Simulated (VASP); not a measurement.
# YNi4B (P6/mmm) in VASP: single point with PBEsol

Aim: the single point of YNi4B with PBEsol.

Program: VASP 6.6.1. These are calculated values, not measurements. Logs are shortened: lines on timing, memory, paths and dates and some standing lists are left out, and cuts for length are marked.

### 1 The cell of the first run

Symmetry: P6/mmm, No. 191, hexagonal system. The conventional cell has a = 4.957 Å, b = 4.957 Å, c = 6.808 Å, α = 90.00°, β = 90.00°, γ = 120.00°. Y (site symmetry 6/mmm) has 12 Ni at 2.85 Å and 6 B at 2.86 Å and 2 Y at 3.40 Å within 3.8 Å. Y (site symmetry 6/mmm) has 18 Ni at 2.86 to 3.18 Å and 2 Y at 3.40 Å within 3.8 Å. Ni (site symmetry 2mm) has 2 B at 2.01 Å and 6 Ni at 2.46 to 2.48 Å within 2.7 Å. Within 3.2 Å of Ni (site symmetry -6m2) lie 9 Ni at 2.46 to 2.86 Å and 3 Y at 2.86 Å. B (site symmetry -6m2) has 6 Ni at 2.01 Å within 2.7 Å.

### 2 Single point, PBEsol

File INCAR:

```
SYSTEM = YNi4B
  PREC = Accurate
  ENCUT = 520
  EDIFF = 1E-6
  ISMEAR = 0
  SIGMA = 0.1
  LREAL = .False.
  LASPH = .True.
  NELM = 60
  ALGO = Fast
  ISIF = 2
  LWAVE = .False.
  LCHARG = .False.
  GGA = PS
  NBANDS = 66
```

File KPOINTS:

```
Automatic mesh
0
Gamma
  6 6 4
  0 0 0
```

File POSCAR:

```
YNi4B
1.0
    4.9567270490      0.0000000000      0.0000000000
   -2.4783635245      4.2926515440      0.0000000000
    0.0000000000      0.0000000000      6.8080358866
Y Ni B
2 8 2
Direct
    0.0000000000      0.0000000000      0.5000000000
    0.0000000000      0.0000000000      0.0000000000
    0.5000000000      0.0000000000      0.2930401141
    0.5000000000      0.5000000000      0.2930401141
    0.0000000000      0.5000000000      0.2930401141
    0.0000000000      0.5000000000      0.7069598859
    0.5000000000      0.5000000000      0.7069598859
    0.5000000000      0.0000000000      0.7069598859
    0.3333333333      0.6666666667      0.0000000000
    0.6666666667      0.3333333333      0.0000000000
    0.3333333333      0.6666666667      0.5000000000
    0.6666666667      0.3333333333      0.5000000000
```

Potentials or basis: VASP PAW PBE potentials, release 64 (Y_sv, Ni, B).

Command:

```bash
$ cat potpaw_PBE.64/Y_sv/POTCAR potpaw_PBE.64/Ni/POTCAR potpaw_PBE.64/B/POTCAR > POTCAR
$ mpirun -np 1 vasp_std > vasp.out
```

OUTCAR:

```text
SYSTEM = YNi4B
   PREC = Accurate
   ENCUT = 520
   EDIFF = 1E-6
   ISMEAR = 0
   LREAL = .False.
   LASPH = .True.
   NELM = 60
   ISIF = 2
   GGA = PS

 ion  position               nearest neighbor table
   1  0.000  0.000  0.500-   4 2.85   5 2.85   6 2.85   7 2.85   5 2.85   6 2.85   4 2.85   7 2.85
                             3 2.85   8 2.85   3 2.85   8 2.85  11 2.86  12 2.86  11 2.86  12 2.86
   2  0.000  0.000  0.000-   9 2.86  10 2.86   9 2.86  10 2.86  10 2.86   9 2.86   4 3.18   5 3.18
                             5 3.18   6 3.18   6 3.18   7 3.18   4 3.18   7 3.18   8 3.18   8 3.18
   3  0.500  0.000  0.293-  11 2.01  12 2.01   9 2.46  10 2.46   4 2.48   5 2.48   4 2.48   5 2.48
                             8 2.82   1 2.85   1 2.85   2 3.18   2 3.18
   4  0.500  0.500  0.293-  11 2.01  12 2.01   9 2.46  10 2.46   3 2.48   3 2.48   5 2.48   5 2.48
                             7 2.82   1 2.85   1 2.85   2 3.18   2 3.18
   5  0.000  0.500  0.293-  11 2.01  12 2.01   9 2.46  10 2.46   3 2.48   3 2.48   4 2.48   4 2.48
                             6 2.82   1 2.85   1 2.85   2 3.18   2 3.18
   6  0.000  0.500  0.707-  11 2.01  12 2.01   9 2.46  10 2.46   8 2.48   8 2.48   7 2.48   7 2.48
                             5 2.82   1 2.85   1 2.85   2 3.18   2 3.18
   7  0.500  0.500  0.707-  11 2.01  12 2.01   9 2.46  10 2.46   8 2.48   8 2.48   6 2.48   6 2.48
                             4 2.82   1 2.85   1 2.85   2 3.18   2 3.18
   8  0.500  0.000  0.707-  11 2.01  12 2.01   9 2.46  10 2.46   6 2.48   7 2.48   7 2.48   6 2.48
                             3 2.82   1 2.85   1 2.85   2 3.18   2 3.18
   9  0.333  0.667  0.000-   3 2.46   8 2.46   6 2.46   5 2.46   7 2.46   4 2.46  10 2.86   2 2.86
                            10 2.86   2 2.86   2 2.86  10 2.86
  10  0.667  0.333  0.000-   3 2.46   8 2.46   6 2.46   5 2.46   7 2.46   4 2.46   9 2.86   2 2.86
                             9 2.86   2 2.86   2 2.86   9 2.86
  11  0.333  0.667  0.500-   3 2.01   8 2.01   6 2.01   5 2.01   7 2.01   4 2.01   1 2.86   1 2.86
                             1 2.86
  12  0.667  0.333  0.500-   3 2.01   8 2.01   6 2.01   5 2.01   7 2.01   4 2.01   1 2.86   1 2.86
                             1 2.86

  LATTYP: Found a hexagonal cell.
 ALAT       =     4.9567270490
 C/A-ratio  =     1.3734942068

  Lattice vectors:

 A1 = (   4.9567270490,   0.0000000000,   0.0000000000)
 A2 = (  -2.4783635245,   4.2926515440,   0.0000000000)
 A3 = (   0.0000000000,   0.0000000000,   6.8080358866)

Analysis of symmetry for initial positions (statically):
=====================================================================
 Subroutine PRICEL returns:
 Original cell was already a primitive cell.

 Routine SETGRP: Setting up the symmetry group for a
 hexagonal supercell.

 Subroutine GETGRP returns: Found 24 space group operations
 (whereof 24 operations were pure point group operations)
 out of a pool of 24 trial point group operations.

The static configuration has the point symmetry D_6h.

Analysis of symmetry for dynamics (positions and initial velocities):
=====================================================================
 Subroutine PRICEL returns:
 Original cell was already a primitive cell.

 Routine SETGRP: Setting up the symmetry group for a
 hexagonal supercell.

 Subroutine GETGRP returns: Found 24 space group operations
 (whereof 24 operations were pure point group operations)
 out of a pool of 24 trial point group operations.

The dynamic configuration has the point symmetry D_6h.

 Subroutine INISYM returns: Found 24 space group operations
 (whereof 24 operations are pure point group operations),
 and found     1 'primitive' translations

----------------------------------------------------------------------------------------

                                     Primitive cell

  volume of cell :     144.8580

  direct lattice vectors                    reciprocal lattice vectors
     4.956727049  0.000000000  0.000000000     0.201746029  0.116478124  0.000000000
    -2.478363525  4.292651544  0.000000000     0.000000000  0.232956249  0.000000000
     0.000000000  0.000000000  6.808035887     0.000000000  0.000000000  0.146885242

  length of vectors
     4.956727049  4.956727049  6.808035887     0.232956249  0.232956249  0.146885242

  position of ions in fractional coordinates (direct lattice)
     0.000000000  0.000000000  0.500000000
     0.000000000  0.000000000  0.000000000
[... 38 lines left out ...]
     0.000000000  0.038826041  0.000000000     0.000000000  0.166666667  0.000000000
     0.000000000  0.000000000  0.036721311     0.000000000  0.000000000  0.250000000

  Length of vectors
     0.038826041  0.038826041  0.036721311

  Shift w.r.t. Gamma in fractional coordinates (k-lattice)
     0.000000000  0.000000000  0.000000000

 Subroutine IBZKPT returns following result:
 ===========================================

 Found     21 irreducible k-points:

 Following reciprocal coordinates:
            Coordinates               Weight
  0.000000  0.000000  0.000000      1.000000
  0.166667 -0.000000  0.000000      6.000000
  0.333333  0.000000  0.000000      6.000000
  0.500000  0.000000  0.000000      3.000000
  0.166667  0.166667  0.000000      6.000000
  0.333333  0.166667  0.000000     12.000000
[... 13 lines left out ...]
  0.333333  0.166667  0.500000     12.000000
  0.333333  0.333333  0.500000      2.000000
   k-points           NKPTS =     21   k-points in BZ     NKDIM =     21   number of bands    NBANDS=     66
   number of dos      NEDOS =    301   number of ions     NIONS =     12
   total plane-waves  NPLWV =  86400
   dimension x,y,z NGX =    40 NGY =   40 NGZ =   54
   dimension x,y,z NGXF=    80 NGYF=   80 NGZF=  108
   ions per type =               2   8   2
   NGX,Y,Z   is equivalent  to a cutoff of  13.42, 13.42, 13.19 a.u.
   NGXF,Y,Z  is equivalent  to a cutoff of  26.83, 26.83, 26.37 a.u.
 SYSTEM =  YNi4B
   PREC   = accura    normal or accurate (medium, high low for compatibility)
   ISTART =      0    job   : 0-new  1-cont  2-samecut
   ICHARG =      2    charge: 1-file 2-atom 10-const
   ISPIN  =      1    spin polarized calculation?
   LNONCOLLINEAR =      F non collinear calculations
   LSORBIT =      F    spin-orbit coupling
   LASPH  =      T    aspherical Exc in radial PAW
   ENCUT  =  520.0 eV  38.22 Ry    6.18 a.u.   9.22  9.22 12.66*2*pi/ulx,y,z
   NELM   =     60;   NELMIN=  2; NELMDL= -5     # of ELM steps
   EDIFF  = 0.1E-05   stopping-criterion for ELM
   LREAL  =      F    real-space projection
   EDIFFG = 0.1E-04   stopping-criterion for IOM
   NSW    =      0    number of steps for IOM
   IBRION =     -1    ionic relax: 0-MD 1-quasi-New 2-CG
   NFREE  =      0    steps in history (QN), initial steepest desc. (CG)
   ISIF   =      2    stress and relaxation
   ISYM   =      2    0-nonsym 1-usesym 2-fastsym
   POTIM  = 0.5000    time-step for ionic-motion
   TEBEG  =    0.0;   TEEND  =   0.0 temperature during run
   PSTRESS=    0.0 pullay stress
   NELECT =     108.0000    total number of electrons
   NUPDOWN=      -1.0000    fix difference up-down
   EMIN   =  10.00;   EMAX   =-10.00  energy-range for DOS
   EFERMI =   0.00;   METHOD = LEGACY
   ISMEAR =     0;   SIGMA  =   0.10  broadening in eV -4-tet -1-fermi 0-gaus
   EFERMI_NEDOS =   21; number of points for ismear=-14 and -15
   IALGO  =     68    algorithm
   IMIX   =      4    mixing-type and parameters
     AMIX     =   0.40;   BMIX     =  1.00
     AMIX_MAG =   1.60;   BMIX_MAG =  1.00
  volume/ion in A,a.u.               =      12.07        81.46
  Fermi-wavevector in a.u.,A,eV,Ry     =   1.484460  2.805223 29.982103  2.203622
  Thomas-Fermi vector in A             =   2.597994
   LORBIT       =      0    0 simple, 1 ext, 2 COOP (PROOUT), +10 PAW based schemes
   GGA     = PS    functional components
   LHFCALC =     F    Hartree Fock is set to
   AEXX    =    0.0000 exact exchange contribution
   IVDW    =     0    specifies the selected vdW correction
   LEPSILON=     F    determine dielectric tensor
   LRPA    =     F    only Hartree local field effects (RPA)
 non-spin polarized calculation
 RMM-DIIS sequential band-by-band and
 Gauss-broadening in eV      SIGMA  =   0.10
  energy-cutoff  :      520.00
  volume of cell :      144.86
 maximum number of plane-waves:      3931
 NGX is ok and might be reduce to    40
   NGX = 19   NGY = 19   NGZ = 25

 number of electron     108.0000044 magnetization

 Free energy of the ion-electron system (eV)
  ---------------------------------------------------
  ext. energy  EPLUGINS =         0.00000000
  ---------------------------------------------------
  free energy    TOTEN  =       -82.97505997 eV

  energy without entropy =      -82.96821679  energy(sigma->0) =      -82.97163838

 E-fermi :   7.7468     XC(G=0): -12.6084

 val. band max:        7.6644722953   @ k =   0.5000   0.0000   0.5000
 cond. band min:       7.8511865968   @ k =   0.0000   0.0000   0.0000
 fundamental gap:      0.1867143016
 Fermi energy:         7.7467874632

 k-point     1 :       0.0000    0.0000    0.0000
  band No.  band energies     occupation
      1     -34.1750      2.00000
      2     -34.0823      2.00000
      3     -14.5740      2.00000
      4     -14.2547      2.00000
      5     -14.2547      2.00000
      6     -14.1851      2.00000
[... 1438 lines left out ...]
     65      12.4658      0.00000
     66      12.5037      0.00000

------------------------ aborting loop because EDIFF is reached ----------------------------------------

  FORCE on cell =-STRESS in cart. coord.  units (eV):
  Direction    XX          YY          ZZ          XY          YZ          ZX
  --------------------------------------------------------------------------------------
  -------------------------------------------------------------------------------------
  Total       -1.8880797     -1.8880797      1.2711952      0.0000000      0.0000000      0.0000000
  in kB      -20.8827855    -20.8827855     14.0598389      0.0000000      0.0000000      0.0000000
  external PRESSURE =      -9.2352440 kB  Pullay stress =       0.0000000 kB

 VOLUME and BASIS-vectors are now :
 -----------------------------------------------------------------------------
  energy-cutoff  :      520.00
  volume of cell :      144.86
      direct lattice vectors                 reciprocal lattice vectors
     4.956727049  0.000000000  0.000000000     0.201746029  0.116478124  0.000000000
    -2.478363525  4.292651544  0.000000000     0.000000000  0.232956249  0.000000000
     0.000000000  0.000000000  6.808035887     0.000000000  0.000000000  0.146885242

 POSITION                                       TOTAL-FORCE (eV/Angst)
 -----------------------------------------------------------------------------------
      0.00000      0.00000      3.40402         0.000000     -0.000000     -0.000000
      0.00000      0.00000      0.00000         0.000000     -0.000000     -0.000000
      2.47836      0.00000      1.99503        -0.000000      0.000000     -0.122221
      1.23918      2.14633      1.99503         0.000000     -0.000000     -0.122221
     -1.23918      2.14633      1.99503         0.000000     -0.000000     -0.122221
     -1.23918      2.14633      4.81301         0.000000      0.000000      0.122221
      1.23918      2.14633      4.81301        -0.000000      0.000000      0.122221
      2.47836      0.00000      4.81301         0.000000     -0.000000      0.122221
     -0.00000      2.86177      0.00000        -0.000000     -0.000000     -0.000000
      2.47836      1.43088      0.00000         0.000000     -0.000000     -0.000000
     -0.00000      2.86177      3.40402        -0.000000     -0.000000     -0.000000
      2.47836      1.43088      3.40402         0.000000     -0.000000     -0.000000
 -----------------------------------------------------------------------------------
    total drift:                               -0.000000     -0.000000      0.000000

  FREE ENERGIE OF THE ION-ELECTRON SYSTEM (eV)
  ---------------------------------------------------
  free  energy   TOTEN  =       -82.9750599686 eV

  energy  without entropy=      -82.9682167864  energy(sigma->0) =      -82.97163838
```

Wall time 11 min (1 thread of Intel Xeon Platinum 8488C (Sapphire Rapids), shared host); peak memory 0.39 GiB.

What came out:

```yaml
Free_energy: -82.9751 eV
Pressure: -0.9 GPa
Largest_force: 0.122 eV/Å
Band_gap_on_the_k_mesh: zero (bands 54 and 55 overlap by 0.74 eV)
```

Forces on the atoms (eV/Å):
```
Y    0.000  0.000  0.000
Y    0.000  0.000  0.000
Ni   0.000  0.000 -0.122
Ni   0.000  0.000 -0.122
Ni   0.000  0.000 -0.122
Ni   0.000  0.000  0.122
Ni   0.000  0.000  0.122
Ni   0.000  0.000  0.122
Ni   0.000  0.000  0.000
Ni   0.000  0.000  0.000
B    0.000  0.000  0.000
B    0.000  0.000  0.000
```

Levels at points of the mesh, in eV from the Fermi level:
```tsv
k point	band 51	band 52	band 53	band 54	band 55	band 56	band 57	band 58
(0.00, 0.00, 0.00)	-0.36	-0.36	-0.36	-0.35	0.10	0.28	0.28	0.90
(0.50, 0.00, 0.00)	-0.52	-0.42	-0.39	-0.36	-0.33	0.46	1.26	1.42
(0.00, 0.00, 0.50)	-0.36	-0.35	0.12	0.36	0.45	0.45	0.51	0.51
(0.50, 0.00, 0.50)	-0.59	-0.56	-0.08	0.38	0.59	0.69	0.89	1.24
```

Caveat: the PAW data sets were made with another functional, which shifts forces and pressure a little. Spin polarisation is off, so any magnetic state and its effect on volume and gap are missing.

The gap in the log of VASP goes by the Fermi energy; the results here count the filled bands.